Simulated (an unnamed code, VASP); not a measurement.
# Cross-check of MnSb2S4 between VASP and the unnamed code, part 2 of 2

Wanted: the spread between two codes on one cell, functional and k mesh.  Other levels of theory on this material are compared in a session of their own.

VASP 6.6.1 and the unnamed code.

So far: Set-up; VASP: single point, r2SCAN.

## 3. The unnamed code: single point, r2SCAN

Level of this step: the unnamed code beside VASP: Kohn-Sham DFT, plane waves, r2SCAN (unnamed code).

The unnamed code runs on its default PAW (the set named soft_2) files.

The same cell, functional, mesh and smearing now go to the unnamed code, which takes its cutoff from its data sets.

Contents of input.yaml:

```yaml
crystal:
  lattice:
    - [6.621774949, 0.0, 0.0]
    - [5.514473999, 3.665853243, 0.0]
    - [0.0, 0.0, 19.7322894801]
  atoms:
    - { symbol: S, position: [0.830446464, 0.830446464, 0.619912327] }
    - { symbol: S, position: [0.121348648, 0.121348648, 0.528379824] }
    - { symbol: S, position: [0.387043491, 0.387043491, 0.471620176] }
    - { symbol: S, position: [0.677945676, 0.677945676, 0.380087673] }
    - { symbol: Sb, position: [0.46158529, 0.46158529, 0.589338428] }
    - { symbol: Sb, position: [0.04680685, 0.04680685, 0.410661572] }
    - { symbol: Mn, position: [0.75419607, 0.75419607, 0.5], spin: 4.0 }
hamiltonian:
  xc: r2scan
  pseudopotentials: { kind: paw }
magnetization:
  spin_polarized: true
kpoints:
  mp_grid: { grid: [7, 7, 1] }
scf:
  occupations: { method: gaussian, width: 0.05 }
  n_extra_bands: 9
efield:
  axis: 3
  dipole_correction: true
  ramp_width: 0.04
output:
  forces: true
  eigenvalues: true
```

Command:

```console
$ dft run input.yaml --threads 4 --pin off --max-ram 9216MiB --backend cpu --events-out ev --progress --plain --runs-dir out
```

Numbers of over 12 decimals in the logs are rounded to 6 here.

Log:

```text
scf.n_extra_bands = 9 over 35 filled bands (N_el = 69.0): the run solves 44 bands
Engine: dft, aarch64-unknown-linux-gnu
Pseudopotentials: kind: paw
Pseudopotential: S, paw, valence charge 6, recommended cutoff 500 eV (meta_gga), S.paw
Pseudopotential: Sb, paw, valence charge 15, recommended cutoff 500 eV (meta_gga), Sb.paw
Pseudopotential: Mn, paw, valence charge 15, recommended cutoff 500 eV (meta_gga), Mn.paw
Functional definition: r2SCAN
  parameter k0 = 0.174
  parameter k1 = 0.065
  parameter a1 = 4.9479
  exchange = r2scan_x(k0 = k0, k1 = k1, a1 = a1)
  correlation = r2scan_c
Crystal: 7 atoms, lattice volume = 478.991 Å³
Basis set: ecut = 500 eV, 12035 PW (Γ), exchange–correlation on 200×200×576 points (64 copies of the dense FFT grid, shifted against one another)
Bands: 44, of which v1, the nominal top of the filled ones, is band 35 counted from 1 (34 counted from 0)
Symmetry: 2 space group operations
k-points: 16 of 49 (time reversal used)
Non-local potential: S, projectors of the file, l = 0: 2, l = 1: 2, l = 2: 2
Non-local potential: Sb, projectors of the file, l = 0: 2, l = 1: 2, l = 2: 2, l = 3: 2
Non-local potential: Mn, projectors of the file, l = 0: 3, l = 1: 2, l = 2: 3, l = 3: 1
PAW form: soft (Blöchl's): semilocal exchange-correlation on the pseudo side does not see the compensation charge
PAW frozen core: S, regenerated for the run's functional (the file was generated under x = pbe(κ = 0.804, μ = 0.219515), c = pbe(β = 0.066725))
PAW frozen core: Sb, regenerated for the run's functional (the file was generated under x = pbe(κ = 0.804, μ = 0.219515), c = pbe(β = 0.066725))
PAW frozen core: Mn, regenerated for the run's functional (the file was generated under x = pbe(κ = 0.804, μ = 0.219515), c = pbe(β = 0.066725))
PAW one-centre angular grid: S, 302 points (default); XC on 160 Gauss nodes
PAW one-centre angular grid: Sb, 590 points (default); XC on 160 Gauss nodes
PAW one-centre angular grid: Mn, 590 points (default); XC on 160 Gauss nodes
Initial density: superposition of atomic densities (neutral atoms: chi_scale 0, normalization atom)
Starting moments: Σ|m| = 4 μB on 1 of 7 sites
Initial wavefunctions: pseudopotential atomic-orbital guess
Functional: x = r2scan, c = r2scan; τ floored in thin density (d = 2e-4 eV/Å³)
SCF iter   1: F=—  HF=-20529.100613 eV  |F-HF|=—  |Δ(HF+E_count)|=         —  Δρ=2.21e-2 (↑2.21e-2 ↓1.54e-2)  dr2=6.08e0  dr2_τ=3.91e-2  dr2_m=9.20e-1  M=5.000 μB ∫|m|=5.001 μB  β_m=1.00  ethr=3.10e-3  p=-0.000 e·Å  D=-7.40e-15 V/Å  ΔV_dip=0.00 eV  dr2_dipole=1.54e-9  V_vac-E_F(+/−)=5.19/5.19 eV  ⟨swp⟩=11.7  Hψ=7085  notcnv=0
Mixer restart at iter 1: flushing history
efield: sawtooth ramp at fractional position 0.9800 (placed from the atoms, in the widest stretch of the axis that holds none; the zero of the levels goes with the place), width 0.0400; the density the first Hamiltonian is built on has a dipole p = -0.000 e·Å; the dipole correction subtracts the counter field D = -7.40e-15 V/Å, which shifts the + side's vacuum level by +0.00 eV against the − side's; the planar-averaged density in the ramp window peaks in size at 1.3e-9 e/Å³
preconditioner: auto → Resta (q_TF=auto, 1.975 Å⁻¹)  ε∞=2.5  [insulator: Δε(μ)=1.096 eV  Ē_g=8.850 eV  σ=0.050 eV  W_gap=1.00  n_scr=62 (ndim 8)  ℏωp=10.9 eV  f_vac=0.612  D(μ)=0.00/eV (n_scr^D=0)  ε∞_Penn≈2.5  vacuum switching on, ρ_ref=5.7e-3 e/Å³]
spin=Collinear: Resta preconditioning applied to the charge; magnetization (m = ρ↑ − ρ↓) channel mixes plain (no charge-response kernel on spin).
SCF iter   2: F=—  HF=-20528.396137 eV  |F-HF|=—  |Δ(HF+E_count)|=   7.04e-1  Δρ=7.38e-3 (↑6.92e-3 ↓7.38e-3)  dr2=1.39e0  dr2_τ=6.30e-3  dr2_m=1.78e-3  M=5.000 μB ∫|m|=5.014 μB  β_m=1.00  ethr=3.10e-3  p=-0.000 e·Å  D=-5.00e-6 V/Å  ΔV_dip=0.00 eV  dr2_dipole=4.19e-10  V_vac-E_F(+/−)=4.72/4.72 eV  ⟨swp⟩=3.1  Hψ=2887  notcnv=0  defer=71  κ⁻¹=1.0e0(r=1)
SCF iter   3: F=—  HF=-20528.703102 eV  |F-HF|=—  |Δ(HF+E_count)|=   3.07e-1  Δρ=4.10e-3 (↑4.10e-3 ↓3.99e-3)  dr2=2.57e-1  dr2_τ=1.11e-3  dr2_m=3.75e-4  M=5.000 μB ∫|m|=5.028 μB  β_m=1.00  ethr=2.02e-3  p=-0.000 e·Å  D=-1.41e-6 V/Å  ΔV_dip=0.00 eV  dr2_dipole=2.42e-11  V_vac-E_F(+/−)=4.54/4.54 eV  ⟨swp⟩=3.6  Hψ=2228  notcnv=0  defer=71  κ⁻¹=7.8e-2(r=2)
SCF iter   4: F=—  HF=-20528.882256 eV  |F-HF|=—  |Δ(HF+E_count)|=         —  Δρ=2.48e-3 (↑2.48e-3 ↓2.29e-3)  dr2=7.53e-2  dr2_τ=3.64e-4  dr2_m=8.01e-4  M=5.000 μB ∫|m|=5.031 μB  β_m=1.00  ethr=3.72e-4  p=-0.000 e·Å  D=-1.15e-6 V/Å  ΔV_dip=0.00 eV  dr2_dipole=9.56e-13  V_vac-E_F(+/−)=4.49/4.49 eV  ⟨swp⟩=3.2  Hψ=2770  notcnv=0  defer=65  κ⁻¹=7.8e-2(r=2)
SCF iter   5: F=—  HF=-20528.910425 eV  |F-HF|=—  |Δ(HF+E_count)|=   2.82e-2  Δρ=1.61e-3 (↑1.61e-3 ↓1.58e-3)  dr2=3.42e-2  dr2_τ=1.94e-4  dr2_m=8.76e-6  M=5.000 μB ∫|m|=5.030 μB  β_m=1.00  ethr=1.09e-4  p=-0.000 e·Å  D=-9.49e-7 V/Å  ΔV_dip=0.00 eV  dr2_dipole=3.03e-11  V_vac-E_F(+/−)=4.45/4.45 eV  ⟨swp⟩=1.5  Hψ=1547  notcnv=0  defer=65  κ⁻¹=2.6e-3(r=3)
SCF iter   6: F=—  HF=-20528.939945 eV  |F-HF|=—  |Δ(HF+E_count)|=   2.95e-2  Δρ=3.50e-4 (↑3.26e-4 ↓3.50e-4)  dr2=1.82e-3  dr2_τ=1.03e-5  dr2_m=1.41e-5  M=5.000 μB ∫|m|=5.029 μB  β_m=1.00  ethr=4.96e-5  p=0.000 e·Å  D=1.08e-6 V/Å  ΔV_dip=-0.00 eV  dr2_dipole=1.21e-11  V_vac-E_F(+/−)=4.38/4.38 eV  ⟨swp⟩=2.0  Hψ=2752  notcnv=0  defer=65  κ⁻¹=1.1e-4(r=4)
SCF iter   7: F=—  HF=-20528.941017 eV  |F-HF|=—  |Δ(HF+E_count)|=   1.07e-3  Δρ=1.55e-4 (↑1.37e-4 ↓1.55e-4)  dr2=3.22e-4  dr2_τ=3.77e-6  dr2_m=3.05e-6  M=5.000 μB ∫|m|=5.029 μB  β_m=1.00  ethr=2.63e-6  p=0.000 e·Å  D=4.74e-7 V/Å  ΔV_dip=-0.00 eV  dr2_dipole=4.71e-13  V_vac-E_F(+/−)=4.36/4.36 eV  ⟨swp⟩=2.0  Hψ=1907  notcnv=0  defer=65  κ⁻¹=1.6e-5(r=5)
SCF iter   8: F=—  HF=-20528.941528 eV  |F-HF|=—  |Δ(HF+E_count)|=   5.11e-4  Δρ=6.44e-5 (↑6.20e-5 ↓6.44e-5)  dr2=7.68e-5  dr2_τ=5.35e-7  dr2_m=3.01e-7  M=5.000 μB ∫|m|=5.029 μB  β_m=1.00  ethr=4.66e-7  p=0.000 e·Å  D=4.79e-7 V/Å  ΔV_dip=-0.00 eV  dr2_dipole=2.03e-12  V_vac-E_F(+/−)=4.35/4.35 eV  ⟨swp⟩=2.0  Hψ=2220  notcnv=0  defer=65  κ⁻¹=6.2e-6(r=6)
SCF iter   9: F=—  HF=-20528.941722 eV  |F-HF|=—  |Δ(HF+E_count)|=   1.94e-4  Δρ=2.76e-5 (↑2.76e-5 ↓2.71e-5)  dr2=1.39e-5  dr2_τ=9.82e-8  dr2_m=3.02e-7  M=5.000 μB ∫|m|=5.029 μB  β_m=1.00  ethr=1.11e-7  p=0.000 e·Å  D=1.40e-7 V/Å  ΔV_dip=-0.00 eV  dr2_dipole=3.69e-14  V_vac-E_F(+/−)=4.34/4.34 eV  ⟨swp⟩=2.0  Hψ=2512  notcnv=0  defer=65  κ⁻¹=1.3e-6(r=7)
SCF iter  10: F=—  HF=-20528.941756 eV  |F-HF|=—  |Δ(HF+E_count)|=   3.46e-5  Δρ=9.75e-6 (↑9.50e-6 ↓9.75e-6)  dr2=1.85e-6  dr2_τ=1.37e-8  dr2_m=3.21e-8  M=5.000 μB ∫|m|=5.029 μB  β_m=1.00  ethr=2.01e-8  p=-0.000 e·Å  D=-4.92e-9 V/Å  ΔV_dip=0.00 eV  dr2_dipole=3.82e-14  V_vac-E_F(+/−)=4.34/4.34 eV  ⟨swp⟩=2.0  Hψ=2045  notcnv=0  defer=65  κ⁻¹=1.6e-7(r=8)
SCF iter  11: F=—  HF=-20528.941760 eV  |F-HF|=—  |Δ(HF+E_count)|=   3.89e-6  Δρ=5.31e-6 (↑5.31e-6 ↓5.28e-6)  dr2=5.95e-7  dr2_τ=3.71e-9  dr2_m=4.36e-9  M=5.000 μB ∫|m|=5.029 μB  β_m=1.00  ethr=2.69e-9  p=0.000 e·Å  D=9.60e-9 V/Å  ΔV_dip=-0.00 eV  dr2_dipole=4.86e-15  V_vac-E_F(+/−)=4.33/4.33 eV  ⟨swp⟩=2.0  Hψ=2010  notcnv=0  defer=65  κ⁻¹=2.4e-7(r=8)
SCF iter  12: F=—  HF=-20528.941762 eV  |F-HF|=—  |Δ(HF+E_count)|=   1.30e-6  Δρ=2.49e-6 (↑2.49e-6 ↓2.22e-6)  dr2=1.03e-7  dr2_τ=4.56e-10  dr2_m=1.67e-9  M=5.000 μB ∫|m|=5.029 μB  β_m=1.00  ethr=8.63e-10  p=0.000 e·Å  D=3.76e-9 V/Å  ΔV_dip=-0.00 eV  dr2_dipole=2.04e-17  V_vac-E_F(+/−)=4.33/4.33 eV  ⟨swp⟩=2.0  Hψ=2512  notcnv=0  defer=65  κ⁻¹=8.9e-7(r=8)
SCF iter  13: F=-20528.941762 eV  HF=-20528.941762 eV  |F-HF|=2.68e-8  |Δ(HF+E_count)|=   1.50e-7  Δρ=1.03e-6 (↑1.03e-6 ↓1.02e-6)  dr2=2.24e-8  dr2_τ=1.36e-10  dr2_m=1.16e-10  M=5.000 μB ∫|m|=5.029 μB  ethr=1.45e-10  p=0.000 e·Å  D=5.62e-9 V/Å  ΔV_dip=-0.00 eV  dr2_dipole=2.53e-17  V_vac-E_F(+/−)=4.33/4.33 eV  ⟨swp⟩=13.6  Hψ=6732  notcnv=0
SCF 1 converged in 13 iterations: F = -20528.941762 eV  dr2 = 2.24e-8
  greatest PAW one-centre occupation: 1.005 electrons in one spin orbital (limit 2), on the Mn atom at site 6 (counted from 0), in its partial waves of l = 1
this state was not tested for a lower state beside it, because the mixer in use, unlike msr1, does not test its closes by its own steps (another_mixer; see scf.mixing.algorithm and scf.lower_state_search)
SCF converged after 13 iterations
Magnetization: 5.0000 μB (37.0000 up, 32.0000 down)
Absolute magnetization: 5.0299 μB (∫|ρ↑−ρ↓|, with the PAW one-centre terms)
Spin contamination: 0.0167 ħ² per cell (⟨S²⟩ above its minimum at these occupations)
Per-site moments (μB) at R_I (Å): [(0.033408, 1.054349), (0.041574, 1.034439), (0.041574, 1.034439), (0.033408, 1.054349), (0.020595, 1.034439), (0.020595, 1.034439), (4.338744, 1.054349)]
Free energy (F): -20528.941762 eV
Harris-Foulkes:  -20528.941762 eV  (|F-HF|=2.68e-8)
Internal energy: -20528.941762 eV  (E = F + TS)
E sigma→0 (E₀):  -20528.941762 eV
Fermi energy:    -0.025522 eV
Dipole field:    D = 0.000000 V/Å  (p = 0.000000 e·Å, saw-weighted, corrected)
Work function:   Φ+ = 4.3329 eV   Φ− = 4.3329 eV
Levels:          The Fermi level and band energies are counted from a zero that moves with the ramp; work functions are not
--- Per-component energies (eV) ---
  E_band       = -1349.423859
  E_kinetic    = 1131.622150
  E_local      = -36700.738279  (includes V_loc(G=0)·N_el)
  E_nonlocal   = 1093.798827
  E_hartree    = 17588.517581
  E_xc         = -725.599859
  E_vxc        = -737.142851  (∫ρ·V_xc dr)
  E_paw        = -12958.105311  (= ΣΔE_a)
  E_vpaw       = -1356.911983  (= ΣTr[D̂ρ^β])
  E_aug_tail   = -0.000002  (compensation charges beyond the density's cutoff)
  E_vtau       = 42.925095  (kinetic-family band-sum trace: ∫τ·v_τ [+ j·A + Jᵃ·Aᵃ] dr)
  E_efield     = 0.000000  (sawtooth field / dipole correction)
  E_vefield    = 0.000000  (∫n·V_field dr)
  E_ewald      = 10041.273168
  E_core_change = 0.289964  (= ΣΔE_core)
  E_smearing   = -0.000000  (= −TS)
  E_closure    = 0.000000  (closes the sum)
  Σ components = -20528.941762   (vs F -20528.941762, Δ=0.00e0)
--- Forces (eV/Å), atoms counted from 1 ---
  atom   1  S      0.32706680     0.09879320    -0.19302110
  atom   2  S     -0.32664677    -0.09866633    -0.47328678
  atom   3  S      0.32664197     0.09866488     0.47328675
  atom   4  S     -0.32707472    -0.09879560     0.19301940
  atom   5  Sb    -0.64205635    -0.19393837    -0.08779866
  atom   6  Sb     0.64205626     0.19393834     0.08779863
  atom   7  Mn    -0.00001002    -0.00000303    -0.00000074
  max |Σ_I F_I| component: 2.28e-5 eV/Å
--- Band table (eV; the first three rows and the last of 32) ---
  k-point 0 ↑: bands = [... 31 lower, -2.6934, -2.6716, -2.2137, -1.5228, -1.5075, -1.4316, 0.7082, 1.1777, ... 5 higher]
  k-point 1 ↑: bands = [... 31 lower, -3.0101, -2.6295, -2.0368, -1.6417, -1.2878, -0.9276, 1.0065, 1.7382, ... 5 higher]
  k-point 2 ↑: bands = [... 31 lower, -3.1177, -2.5487, -2.3239, -2.1141, -1.1409, -0.8627, 1.0724, 1.8582, ... 5 higher]
  k-point 15 ↓: bands = [... 31 lower, -1.5477, 0.9485, 1.2440, 1.4626, 1.7705, 1.8265, 2.0141, 2.3192, ... 5 higher]
```

It took 59 s on 4 threads of Arm Neoverse V2, shared host; peak memory 2.5 GiB; 3.8 min of CPU time.

## 4. Side by side

Known differences besides the potentials themselves: VASP keeps PBE cores, the unnamed code makes them for the functional; the data sets hold 69 valence electrons in the unnamed code (default PAW (the set named soft_2) files) and 41 in VASP; the cutoff is 500 eV in the unnamed code and 350 eV in VASP (PREC = Normal); site moments are counted in spheres of each program's own size. Total energies have different zeros and are not compared.

Both answers:

| quantity | unnamed code | VASP | difference |
| --- | --- | --- | --- |
| gap on the k mesh (eV) | 1.346 | 1.351 | -0.006 |
| total moment (μB) | 5.00 | 5.00 | 0.00 |
| moment on Mn7 (μB) | 4.34 | 4.40 | -0.06 |

Forces (eV/Å; atoms numbered as in POSCAR):

| atom | unnamed code x, y, z | VASP x, y, z |
| --- | --- | --- |
| S1 | 0.327, 0.099, -0.193 | 0.321, 0.097, -0.191 |
| S2 | -0.327, -0.099, -0.473 | -0.322, -0.097, -0.461 |
| S3 | 0.327, 0.099, 0.473 | 0.322, 0.097, 0.461 |
| S4 | -0.327, -0.099, 0.193 | -0.321, -0.097, 0.191 |
| Sb5 | -0.642, -0.194, -0.088 | -0.632, -0.191, -0.090 |
| Sb6 | 0.642, 0.194, 0.088 | 0.632, 0.191, 0.090 |
| Mn7 | 0.000, 0.000, 0.000 | 0.000, 0.000, 0.000 |

The forces differ by 5.7 meV/Å r.m.s., which is 1.9 % of the r.m.s. force of 0.30 eV/Å (both taken over all components). A gap on the mesh is an upper bound, since the band edges may lie between its points.

## 5. Summary of results

- r.m.s. force difference (single point, r2SCAN): 1.9 % of the r.m.s. force

**Reading.** The r.m.s. force difference is 1.9 % of the r.m.s. force (single point, r2SCAN), within the 3 % picked in this series as the mark of a large difference. 6 further runs of this series are not shown here. Such differences can come from data sets, numerical settings and the points named under the comparisons, not from the functional's error against experiment.

[Lines on the potential files, build, host, timing and source positions are cut from VASP's logs without a mark.]

[Logs are printed without paths, hosts, clocks, repeated set-up lines and the standing remarks that a program may print on its own settings, such as how far it seeks lower states.]

[Hosts, paths, dates, database ids (printed as entryN), source tags and the programs' standing remarks are cut or masked in the printed files.]
